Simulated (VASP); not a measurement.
# YSi2Ru2 (I4/mmm) in VASP: single point with PBEsol

Aim: the single point of YSi2Ru2 with PBEsol.

Program: VASP 6.6.1. These are calculated values, not measurements. Logs are shortened: lines on timing, memory, paths and dates and some standing lists are left out, and cuts for length are marked.

## Step 1: The cell of the first run

It takes space group I4/mmm (No. 139, tetragonal). Conventional cell: a = 4.126 Å, b = 4.126 Å, c = 9.469 Å, α = 90.00°, β = 90.00°, γ = 90.00°. Y (site symmetry 4/mmm) has 8 Ru at 3.14 Å and 10 Si at 3.15 to 3.55 Å within 4.1 Å. Ru (site symmetry -4m2) has 4 Si at 2.38 Å and 4 Ru at 2.92 Å within 3.1 Å. Within 3.1 Å of Si (site symmetry 4mm) lie 1 Si at 2.37 Å and 4 Ru at 2.38 Å.

## Step 2: Single point, PBEsol

File INCAR:

```
SYSTEM = YSi2Ru2
PREC = Accurate
ENCUT = 520
EDIFF = 1E-6
ISMEAR = -1
SIGMA = 0.0535
LREAL = .FALSE.
LASPH = .TRUE.
NELM = 80
ALGO = Normal
ISIF = 2
LWAVE = .FALSE.
LCHARG = .FALSE.
GGA = PS
NBANDS = 32
```

File KPOINTS:

```
Automatic mesh
0
G
  9 9 9
  0 0 0
```

File POSCAR:

```
YSi2Ru2
1.0
    0.0000000000      4.1258370000      0.0000000000
    4.1258370000      0.0000000000      0.0000000000
    2.0629190000      2.0629190000     -4.7342830000
Y Ru Si
1 2 2
Direct
    0.0000000000      0.0000000000      0.0000000000
    0.7500000000      0.2500000000      0.5000000000
    0.2500000000      0.7500000000      0.5000000000
    0.3750000000      0.3750000000      0.2500000000
    0.6250000000      0.6250000000      0.7500000000
```

Potentials or basis: VASP PAW PBE potentials, release 64 (Y_sv, Ru_pv, Si).

Command:

```bash
$ cat potpaw_PBE.64/Y_sv/POTCAR potpaw_PBE.64/Ru_pv/POTCAR potpaw_PBE.64/Si/POTCAR > POTCAR
$ mpirun -np 1 vasp_std > vasp.out
```

OUTCAR:

```text
SYSTEM = YSi2Ru2
   PREC = Accurate
   ENCUT = 520
   EDIFF = 1E-6
   ISMEAR = -1
   LREAL = .FALSE.
   LASPH = .TRUE.
   NELM = 80
   ISIF = 2
   GGA = PS

 ion  position               nearest neighbor table
   1  0.000  0.000  0.000-   2 3.14   3 3.14   2 3.14   3 3.14   2 3.14   3 3.14   2 3.14   3 3.14
                             5 3.15   4 3.15   4 3.15   5 3.15   4 3.15   5 3.15   5 3.15   4 3.15
   2  0.750  0.250  0.500-   4 2.38   5 2.38   5 2.38   4 2.38   3 2.92   3 2.92   3 2.92   3 2.92
                             1 3.14   1 3.14   1 3.14   1 3.14
   3  0.250  0.750  0.500-   4 2.38   5 2.38   5 2.38   4 2.38   2 2.92   2 2.92   2 2.92   2 2.92
                             1 3.14   1 3.14   1 3.14   1 3.14
   4  0.375  0.375  0.250-   5 2.37   3 2.38   2 2.38   3 2.38   2 2.38   1 3.15   1 3.15   1 3.15
                             1 3.15   1 3.55
   5  0.625  0.625  0.750-   4 2.37   2 2.38   3 2.38   3 2.38   2 2.38   1 3.15   1 3.15   1 3.15
                             1 3.15   1 3.55

  LATTYP: Found a body centered tetragonal cell.
 ALAT       =     4.1258370000
 C/A-ratio  =     2.2949442743

  Lattice vectors:

 A1 = (  -2.0629190000,   2.0629180000,   4.7342830000)
 A2 = (   2.0629180000,  -2.0629190000,   4.7342830000)
 A3 = (   2.0629190000,   2.0629190000,  -4.7342830000)

Analysis of symmetry for initial positions (statically):
=====================================================================
 Subroutine PRICEL returns:
 Original cell was already a primitive cell.

 Routine SETGRP: Setting up the symmetry group for a
 body centered tetragonal supercell.

 Subroutine GETGRP returns: Found 16 space group operations
 (whereof 16 operations were pure point group operations)
 out of a pool of 16 trial point group operations.

The static configuration has the point symmetry D_4h.

Analysis of symmetry for dynamics (positions and initial velocities):
=====================================================================
 Subroutine PRICEL returns:
 Original cell was already a primitive cell.

 Routine SETGRP: Setting up the symmetry group for a
 body centered tetragonal supercell.

 Subroutine GETGRP returns: Found 16 space group operations
 (whereof 16 operations were pure point group operations)
 out of a pool of 16 trial point group operations.

The dynamic configuration has the point symmetry D_4h.

 Subroutine INISYM returns: Found 16 space group operations
 (whereof 16 operations are pure point group operations),
 and found     1 'primitive' translations

----------------------------------------------------------------------------------------

                                     Primitive cell

  volume of cell :      80.5895

  direct lattice vectors                    reciprocal lattice vectors
     0.000000000  4.125837000  0.000000000     0.000000000  0.242375062  0.105612639
     4.125837000  0.000000000  0.000000000     0.242375062  0.000000000  0.105612639
     2.062919000  2.062919000 -4.734283000     0.000000000  0.000000000 -0.211225227

  length of vectors
     4.125837000  4.125837000  5.560998573     0.264385515  0.264385515  0.211225227

  position of ions in fractional coordinates (direct lattice)
     0.000000000  0.000000000  0.000000000
     0.750000000  0.250000000  0.500000000
     0.250000000  0.750000000  0.500000000
     0.375000000  0.375000000  0.250000000
     0.625000000  0.625000000  0.750000000

  ion indices of the primitive-cell ions
   primitive index   ion index
                 1           1
                 2           2
                 3           3
                 4           4
                 5           5

----------------------------------------------------------------------------------------

 KPOINTS: Automatic mesh

Automatic generation of k-mesh.
 Grid dimensions read from file:
 generate k-points for:    9    9    9

 Generating k-lattice:

  Cartesian coordinates                     Fractional coordinates (reciprocal lattice)
     0.000000000  0.026930562  0.011734738     0.111111111  0.000000000  0.000000000
     0.026930562  0.000000000  0.011734738     0.000000000  0.111111111  0.000000000
     0.000000000  0.000000000 -0.023469470     0.000000000  0.000000000  0.111111111

  Length of vectors
     0.029376168  0.029376168  0.023469470

  Shift w.r.t. Gamma in fractional coordinates (k-lattice)
     0.000000000  0.000000000  0.000000000

 Subroutine IBZKPT returns following result:
 ===========================================

 Found     75 irreducible k-points:

 Following reciprocal coordinates:
            Coordinates               Weight
  0.000000  0.000000  0.000000      1.000000
  0.111111  0.000000  0.000000      8.000000
  0.222222  0.000000  0.000000      8.000000
  0.333333  0.000000  0.000000      8.000000
  0.444444  0.000000  0.000000      8.000000
  0.111111  0.111111  0.000000      8.000000
[... 16 lines left out ...]
 -0.333333  0.333333  0.000000      4.000000
  0.444444  0.444444  0.000000      8.000000
 [... further k-points ...]
   k-points           NKPTS =     75   k-points in BZ     NKDIM =     75   number of bands    NBANDS=     32
   number of dos      NEDOS =    301   number of ions     NIONS =      5
   total plane-waves  NPLWV =  43008
   dimension x,y,z NGX =    32 NGY =   32 NGZ =   42
   dimension x,y,z NGXF=    64 NGYF=   64 NGZF=   84
   ions per type =               1   2   2
   NGX,Y,Z   is equivalent  to a cutoff of  12.89, 12.89, 12.56 a.u.
   NGXF,Y,Z  is equivalent  to a cutoff of  25.79, 25.79, 25.11 a.u.
 SYSTEM =  YSi2Ru2
   PREC   = accura    normal or accurate (medium, high low for compatibility)
   ISTART =      0    job   : 0-new  1-cont  2-samecut
   ICHARG =      2    charge: 1-file 2-atom 10-const
   ISPIN  =      1    spin polarized calculation?
   LNONCOLLINEAR =      F non collinear calculations
   LSORBIT =      F    spin-orbit coupling
   LASPH  =      T    aspherical Exc in radial PAW
   ENCUT  =  520.0 eV  38.22 Ry    6.18 a.u.   7.67  7.67 10.34*2*pi/ulx,y,z
   NELM   =     80;   NELMIN=  2; NELMDL= -5     # of ELM steps
   EDIFF  = 0.1E-05   stopping-criterion for ELM
   LREAL  =      F    real-space projection
   EDIFFG = 0.1E-04   stopping-criterion for IOM
   NSW    =      0    number of steps for IOM
   IBRION =     -1    ionic relax: 0-MD 1-quasi-New 2-CG
   NFREE  =      0    steps in history (QN), initial steepest desc. (CG)
   ISIF   =      2    stress and relaxation
   ISYM   =      2    0-nonsym 1-usesym 2-fastsym
   POTIM  = 0.5000    time-step for ionic-motion
   TEBEG  =    0.0;   TEEND  =   0.0 temperature during run
   PSTRESS=    0.0 pullay stress
   NELECT =      47.0000    total number of electrons
   NUPDOWN=      -1.0000    fix difference up-down
   EMIN   =  10.00;   EMAX   =-10.00  energy-range for DOS
   EFERMI =   0.00;   METHOD = LEGACY
   ISMEAR =    -1;   SIGMA  =   0.05  broadening in eV -4-tet -1-fermi 0-gaus
   EFERMI_NEDOS =   21; number of points for ismear=-14 and -15
   IALGO  =     38    algorithm
   IMIX   =      4    mixing-type and parameters
     AMIX     =   0.40;   BMIX     =  1.00
     AMIX_MAG =   1.60;   BMIX_MAG =  1.00
  volume/ion in A,a.u.               =      16.12       108.77
  Fermi-wavevector in a.u.,A,eV,Ry     =   1.367775  2.584720 25.453895  1.870809
  Thomas-Fermi vector in A             =   2.493798
   LORBIT       =      0    0 simple, 1 ext, 2 COOP (PROOUT), +10 PAW based schemes
   GGA     = PS    functional components
   LHFCALC =     F    Hartree Fock is set to
   AEXX    =    0.0000 exact exchange contribution
   IVDW    =     0    specifies the selected vdW correction
   LEPSILON=     F    determine dielectric tensor
   LRPA    =     F    only Hartree local field effects (RPA)
 non-spin polarized calculation
  energy-cutoff  :      520.00
  volume of cell :       80.59
 maximum number of plane-waves:      2185
   NGX = 15   NGY = 15   NGZ = 21

 number of electron      46.9999993 magnetization

 Free energy of the ion-electron system (eV)
  ---------------------------------------------------
  ext. energy  EPLUGINS =         0.00000000
  ---------------------------------------------------
  free energy    TOTEN  =       -43.26447066 eV

  energy without entropy =      -43.23919028  energy(sigma->0) =      -43.25183047

 E-fermi :   8.6086     XC(G=0): -12.0359

 val. band max:        8.5901861962   @ k =   0.3333   0.1111   0.0000
 cond. band min:       8.6135731096   @ k =   0.0000   0.0000   0.2222
 fundamental gap:      0.0233869134
 Fermi energy:         8.6085731029

 k-point     1 :       0.0000    0.0000    0.0000
  band No.  band energies     occupation
      1     -33.5687      2.00000
      2     -33.5687      2.00000
      3     -33.4305      2.00000
      4     -33.3685      2.00000
      5     -33.3323      2.00000
      6     -33.3323      2.00000
[... 24 lines left out ...]
     31      13.7126      0.00000
     32      15.1893      0.00000

 k-point     2 :       0.1111    0.0000    0.0000
  band No.  band energies     occupation
      1     -33.5624      2.00000
      2     -33.5616      2.00000
      3     -33.4384      2.00000
      4     -33.3619      2.00000
      5     -33.3395      2.00000
      6     -33.3366      2.00000
[... 24 lines left out ...]
     31      13.9826      0.00000
     32      14.4678      0.00000

 k-point     3 :       0.2222    0.0000    0.0000
  band No.  band energies     occupation
      1     -33.5449      2.00000
      2     -33.5413      2.00000
      3     -33.4527      2.00000
      4     -33.3623      2.00000
      5     -33.3603      2.00000
      6     -33.3394      2.00000
[... 24 lines left out ...]
     31      14.0408      0.00000
     32      14.7428      0.00000

 k-point     4 :       0.3333    0.0000    0.0000
  band No.  band energies     occupation
      1     -33.5212      2.00000
      2     -33.5101      2.00000
      3     -33.4626      2.00000
      4     -33.3920      2.00000
      5     -33.3843      2.00000
      6     -33.3371      2.00000
[... 24 lines left out ...]
     31      14.1901      0.00000
     32      14.9777      0.00000

 k-point     5 :       0.4444    0.0000    0.0000
  band No.  band energies     occupation
      1     -33.5039      2.00000
      2     -33.4718      2.00000
      3     -33.4601      2.00000
      4     -33.4307      2.00000
      5     -33.4096      2.00000
      6     -33.3386      2.00000
[... 584 lines left out ...]
     31      14.0075      0.00000
     32      14.6342      0.00000

 k-point    22 :      -0.4444    0.3333   -0.0000
  band No.  band energies     occupation
      1     -33.5981      2.00000
      2     -33.5897      2.00000
      3     -33.4041      2.00000
      4     -33.3405      2.00000
      5     -33.3393      2.00000
      6     -33.3313      2.00000
[... 24 lines left out ...]
     31      13.9527      0.00000
     32      14.7573      0.00000

 k-point    23 :      -0.3333    0.3333    0.0000
  band No.  band energies     occupation
      1     -33.5951      2.00000
      2     -33.5636      2.00000
      3     -33.3972      2.00000
      4     -33.3738      2.00000
      5     -33.3454      2.00000
      6     -33.3317      2.00000
[... 24 lines left out ...]
     31      14.0836      0.00000
     32      14.7694      0.00000

 k-point    24 :       0.4444    0.4444    0.0000
  band No.  band energies     occupation
      1     -33.6259      2.00000
      2     -33.5960      2.00000
      3     -33.4044      2.00000
      4     -33.3369      2.00000
      5     -33.3337      2.00000
      6     -33.3158      2.00000
[... 24 lines left out ...]
     31      13.6070      0.00000
     32      14.7373      0.00000

 [... further k-points ...]
[... 5 lines left out ...]
  --------------------------------------------------------------------------------------
  -------------------------------------------------------------------------------------
  Total       -0.5144678     -0.5144678      0.8696497      0.0000000     -0.0000001     -0.0000001
  in kB      -10.2279927    -10.2279927     17.2892678      0.0000000     -0.0000018     -0.0000018
  external PRESSURE =      -1.0555725 kB  Pullay stress =       0.0000000 kB

 VOLUME and BASIS-vectors are now :
 -----------------------------------------------------------------------------
  energy-cutoff  :      520.00
  volume of cell :       80.59
      direct lattice vectors                 reciprocal lattice vectors
     0.000000000  4.125837000  0.000000000     0.000000000  0.242375062  0.105612639
     4.125837000  0.000000000  0.000000000     0.242375062  0.000000000  0.105612639
     2.062919000  2.062919000 -4.734283000     0.000000000  0.000000000 -0.211225227

 POSITION                                       TOTAL-FORCE (eV/Angst)
 -----------------------------------------------------------------------------------
      0.00000      0.00000      0.00000         0.000000      0.000000      0.000000
      2.06292      4.12584     -2.36714        -0.000000     -0.000000      0.000000
      4.12584      2.06292     -2.36714         0.000000      0.000000      0.000000
      2.06292      2.06292     -1.18357         0.000000      0.000000     -1.037559
      4.12584      4.12584     -3.55071        -0.000000     -0.000000      1.037559
 -----------------------------------------------------------------------------------
    total drift:                               -0.000000     -0.000000      0.000000

  FREE ENERGIE OF THE ION-ELECTRON SYSTEM (eV)
  ---------------------------------------------------
  free  energy   TOTEN  =       -43.2644706563 eV

  energy  without entropy=      -43.2391902847  energy(sigma->0) =      -43.25183047
```

Wall time 71 s (1 thread of Intel Xeon 6975P-C (Granite Rapids), shared host); peak memory 0.33 GiB.

Results:

```
Free energy   : -43.2645 eV
Pressure      : -0.1 GPa
Largest force : 1.038 eV/Å
```

Forces in eV/Å, atoms in the order of the input:
```
Y    0.000  0.000  0.000
Ru   0.000  0.000  0.000
Ru   0.000  0.000  0.000
Si   0.000  0.000 -1.038
Si   0.000  0.000  1.038
```

Stress tensor (GPa, compression positive):
```
-1.02  0.00  0.00
 0.00 -1.02  0.00
 0.00  0.00  1.73
```

Caveat: the PAW data sets were made with another functional, which shifts forces and pressure a little.
